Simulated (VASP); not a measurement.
# MgNi3C (Pm-3m) in VASP: single point with PBEsol

Aim: the single point of MgNi3C with PBEsol.

Everything below comes from runs of VASP 6.6.1. Logs are shortened: lines on timing, memory, paths and dates and some standing lists are left out, and cuts for length are marked.

### 1 The cell of the first run

Symmetry: Pm-3m, No. 221, cubic system. The conventional cell has a = 3.772 Å, b = 3.772 Å, c = 3.772 Å, α = 90.00°, β = 90.00°, γ = 90.00°. Within 3.5 Å of Mg (site symmetry m-3m) lie 12 Ni at 2.67 Å and 8 C at 3.27 Å. Ni (site symmetry 4/mmm) has 2 C at 1.89 Å within 2.5 Å. Within 2.5 Å of C (site symmetry m-3m) lie 6 Ni at 1.89 Å.

### 2 Single point, PBEsol

Contents of POSCAR:

```
MgNi3C
1.0
    3.7722023682      0.0000000000      0.0000000000
    0.0000000000      3.7722023682      0.0000000000
    0.0000000000      0.0000000000      3.7722023682
Mg Ni C
1 3 1
Direct
    0.0000000000      0.0000000000      0.0000000000
    0.0000000000      0.5000000000      0.5000000000
    0.5000000000      0.0000000000      0.5000000000
    0.5000000000      0.5000000000      0.0000000000
    0.5000000000      0.5000000000      0.5000000000
```

Contents of INCAR.step1:

```
SYSTEM = MgNi3C
  PREC = Accurate
  ENCUT = 520
  EDIFF = 1E-6
  ISMEAR = 0
  SIGMA = 0.1
  LREAL = .False.
  LASPH = .True.
  NELM = 120
  ALGO = Normal
  ISIF = 2
  LWAVE = .False.
  LCHARG = .True.
  LMAXMIX = 4
  GGA = PS
  NBANDS = 26
  GGA_COMPAT = .False.
  NEDOS = 2001
  LORBIT = 11
```

Contents of KPOINTS.step1:

```
Automatic mesh
0
Gamma
  10 10 10
  0 0 0
```

Contents of INCAR.step2:

```
SYSTEM = MgNi3C
  PREC = Accurate
  ENCUT = 520
  EDIFF = 1E-6
  ISMEAR = -5
  SIGMA = 0.1
  LREAL = .False.
  LASPH = .True.
  NELM = 120
  ALGO = Normal
  ISIF = 2
  LWAVE = .False.
  LCHARG = .False.
  LMAXMIX = 4
  GGA = PS
  LORBIT = 11
  NEDOS = 2001
  ICHARG = 11
  GGA_COMPAT = .False.
```

Contents of KPOINTS.step2:

```
Automatic mesh
0
Gamma
  15 15 15
  0 0 0
```

Potentials or basis: VASP PAW PBE potentials, release 64 (Mg, Ni, C).

Launch:

```
> cat potpaw_PBE.64/Mg/POTCAR potpaw_PBE.64/Ni/POTCAR potpaw_PBE.64/C/POTCAR > POTCAR
> cp INCAR.step1 INCAR
> cp KPOINTS.step1 KPOINTS
> mpirun -np 1 vasp_std > vasp.out
> cp INCAR.step2 INCAR
> cp KPOINTS.step2 KPOINTS
> mpirun -np 1 vasp_std > vasp.out
```

OUTCAR:

```text
SYSTEM = MgNi3C
   PREC = Accurate
   ENCUT = 520
   EDIFF = 1E-6
   ISMEAR = -5
   LREAL = .False.
   LASPH = .True.
   NELM = 120
   ISIF = 2
   GGA = PS
   LORBIT = 11
   ICHARG = 11

 ion  position               nearest neighbor table
   1  0.000  0.000  0.000-   2 2.67   3 2.67   4 2.67   2 2.67   3 2.67   2 2.67   4 2.67   2 2.67
                             3 2.67   4 2.67   3 2.67   4 2.67
   2  0.000  0.500  0.500-   5 1.89   5 1.89   4 2.67   1 2.67   1 2.67   4 2.67   1 2.67   3 2.67
                             1 2.67   3 2.67   4 2.67   3 2.67   4 2.67   3 2.67
   3  0.500  0.000  0.500-   5 1.89   5 1.89   4 2.67   1 2.67   1 2.67   4 2.67   2 2.67   4 2.67
                             2 2.67   4 2.67   1 2.67   2 2.67   1 2.67   2 2.67
   4  0.500  0.500  0.000-   5 1.89   5 1.89   3 2.67   1 2.67   2 2.67   3 2.67   2 2.67   1 2.67
                             3 2.67   3 2.67   1 2.67   2 2.67   2 2.67   1 2.67
   5  0.500  0.500  0.500-   2 1.89   3 1.89   4 1.89   4 1.89   3 1.89   2 1.89

  LATTYP: Found a simple cubic cell.
 ALAT       =     3.7722023682

  Lattice vectors:

 A1 = (   3.7722023682,   0.0000000000,   0.0000000000)
 A2 = (   0.0000000000,   3.7722023682,   0.0000000000)
 A3 = (   0.0000000000,   0.0000000000,   3.7722023682)

Analysis of symmetry for initial positions (statically):
=====================================================================
 Subroutine PRICEL returns:
 Original cell was already a primitive cell.

 Routine SETGRP: Setting up the symmetry group for a
 simple cubic supercell.

 Subroutine GETGRP returns: Found 48 space group operations
 (whereof 48 operations were pure point group operations)
 out of a pool of 48 trial point group operations.

The static configuration has the point symmetry O_h .

Analysis of symmetry for dynamics (positions and initial velocities):
=====================================================================
 Subroutine PRICEL returns:
 Original cell was already a primitive cell.

 Routine SETGRP: Setting up the symmetry group for a
 simple cubic supercell.

 Subroutine GETGRP returns: Found 48 space group operations
 (whereof 48 operations were pure point group operations)
 out of a pool of 48 trial point group operations.

The dynamic configuration has the point symmetry O_h .

 Subroutine INISYM returns: Found 48 space group operations
 (whereof 48 operations are pure point group operations),
[... 113 lines left out ...]
   TEBEG  =    0.0;   TEEND  =   0.0 temperature during run
   PSTRESS=    0.0 pullay stress
   NELECT =      36.0000    total number of electrons
   NUPDOWN=      -1.0000    fix difference up-down
   EMIN   =  10.00;   EMAX   =-10.00  energy-range for DOS
   EFERMI =   0.00;   METHOD = LEGACY
   ISMEAR =    -5;   SIGMA  =   0.10  broadening in eV -4-tet -1-fermi 0-gaus
   EFERMI_NEDOS =   21; number of points for ismear=-14 and -15
   IALGO  =     38    algorithm
   IMIX   =      4    mixing-type and parameters
     AMIX     =   0.40;   BMIX     =  1.00
     AMIX_MAG =   1.60;   BMIX_MAG =  1.00
  volume/ion in A,a.u.               =      10.74        72.45
  Fermi-wavevector in a.u.,A,eV,Ry     =   1.433004  2.707985 27.939563  2.053500
  Thomas-Fermi vector in A             =   2.552569
   LORBIT       =     11    0 simple, 1 ext, 2 COOP (PROOUT), +10 PAW based schemes
   GGA     = PS    functional components
   LHFCALC =     F    Hartree Fock is set to
   AEXX    =    0.0000 exact exchange contribution
   IVDW    =     0    specifies the selected vdW correction
   LEPSILON=     F    determine dielectric tensor
   LRPA    =     F    only Hartree local field effects (RPA)
 non-spin polarized calculation
 Fermi weights with tetrahedron method with Bloechl corrections
  energy-cutoff  :      520.00
  volume of cell :       53.68
 maximum number of plane-waves:      1463

 number of electron      35.9999984 magnetization

 Free energy of the ion-electron system (eV)
  ---------------------------------------------------
  ext. energy  EPLUGINS =         0.00000000
  ---------------------------------------------------
  free energy    TOTEN  =       -30.62996984 eV

  energy without entropy =      -30.62996984  energy(sigma->0) =      -30.62996984

 E-fermi :   7.8705     XC(G=0): -12.3816

 val. band max:        7.8786367310   @ k =   0.4000   0.2000   0.0000
 cond. band min:       7.8604106735   @ k =   0.4000   0.4000   0.4000
 fundamental gap:     -0.0182260575
 Fermi energy:         7.8705138120

 k-point     1 :       0.0000    0.0000    0.0000
  band No.  band energies     occupation
      1      -5.7975      2.00000
      2       1.5129      2.00000
      3       4.4043      2.00000
      4       4.4043      2.00000
      5       4.4043      2.00000
      6       4.4258      2.00000
[... 589 lines left out ...]
     21      12.0865      0.00000
     22      12.8673      0.00000

 [... further k-points ...]

------------------------ aborting loop because EDIFF is reached ----------------------------------------

  FORCE on cell =-STRESS in cart. coord.  units (eV):
  Direction    XX          YY          ZZ          XY          YZ          ZX
  --------------------------------------------------------------------------------------
  -------------------------------------------------------------------------------------
  Total        0.6108364      0.6108364      0.6108364     -0.0000000      0.0000000      0.0000000
  in kB       18.2326822     18.2326822     18.2326822     -0.0000000      0.0000000      0.0000000
  external PRESSURE =      18.2326822 kB  Pullay stress =       0.0000000 kB

 VOLUME and BASIS-vectors are now :
 -----------------------------------------------------------------------------
  energy-cutoff  :      520.00
  volume of cell :       53.68
      direct lattice vectors                 reciprocal lattice vectors
     3.772202368  0.000000000  0.000000000     0.265097124  0.000000000  0.000000000
     0.000000000  3.772202368  0.000000000     0.000000000  0.265097124  0.000000000
     0.000000000  0.000000000  3.772202368     0.000000000  0.000000000  0.265097124

 POSITION                                       TOTAL-FORCE (eV/Angst)
 -----------------------------------------------------------------------------------
      0.00000      0.00000      0.00000         0.000000      0.000000      0.000000
      0.00000      1.88610      1.88610         0.000000      0.000000      0.000000
      1.88610      0.00000      1.88610         0.000000      0.000000      0.000000
      1.88610      1.88610      0.00000         0.000000      0.000000      0.000000
      1.88610      1.88610      1.88610         0.000000      0.000000      0.000000
 -----------------------------------------------------------------------------------
    total drift:                                0.000000      0.000000      0.000000

  FREE ENERGIE OF THE ION-ELECTRON SYSTEM (eV)
  ---------------------------------------------------
  free  energy   TOTEN  =       -30.6299698384 eV

  energy  without entropy=      -30.6299698384  energy(sigma->0) =      -30.62996984

 total charge

# of ion       s       p       d       tot
------------------------------------------
    1        0.194   0.178   0.038   0.409
    2        0.483   0.604   8.471   9.558
    3        0.483   0.604   8.471   9.558
    4        0.483   0.604   8.471   9.558
    5        0.873   1.527   0.000   2.400
--------------------------------------------------
tot          2.516   3.517  25.450  31.483
```

OSZICAR.step1:

```text
N       E                     dE             d eps       ncg     rms          rms(c)
DAV:   1     0.229189454393E+03    0.22919E+03   -0.16597E+04  2992   0.176E+03
DAV:   2    -0.174945849638E+02   -0.24668E+03   -0.23373E+03  2940   0.336E+02
DAV:   3    -0.361461447776E+02   -0.18652E+02   -0.17882E+02  3230   0.111E+02
DAV:   4    -0.368031605513E+02   -0.65702E+00   -0.65164E+00  3250   0.199E+01
DAV:   5    -0.368177524837E+02   -0.14592E-01   -0.14589E-01  3256   0.279E+00    0.252E+01
DAV:   6    -0.366169554764E+02    0.20080E+00   -0.54974E+01  3568   0.130E+02    0.219E+01
DAV:   7    -0.307071707879E+02    0.59098E+01   -0.20666E+01  3454   0.809E+01    0.444E+00
DAV:   8    -0.306800823936E+02    0.27088E-01   -0.93963E-01  3134   0.715E+00    0.210E+00
DAV:   9    -0.306459027713E+02    0.34180E-01   -0.41291E-02  3922   0.292E+00    0.337E-01
DAV:  10    -0.306451834405E+02    0.71933E-03   -0.78884E-03  2980   0.695E-01    0.151E-01
DAV:  11    -0.306450136077E+02    0.16983E-03   -0.10857E-03  4002   0.205E-01    0.739E-02
DAV:  12    -0.306449835371E+02    0.30071E-04   -0.76850E-05  3836   0.119E-01    0.155E-02
DAV:  13    -0.306449820015E+02    0.15357E-05   -0.19967E-05  4072   0.477E-02    0.456E-03
DAV:  14    -0.306449816947E+02    0.30673E-06   -0.99363E-07  1936   0.136E-02
   1 F= -.30644982E+02 E0= -.30630380E+02  d E =-.292035E-01
```

Run time: 2.3 min. Hardware: 1 thread of Intel Xeon 8481C, shared host; peak memory 0.26 GiB.

Results:

* Valence electrons inside the program's atomic spheres: Mg 0.41; Ni 9.56; C 2.40

Caveat: the PAW data sets were made with another functional, which shifts forces and pressure a little.
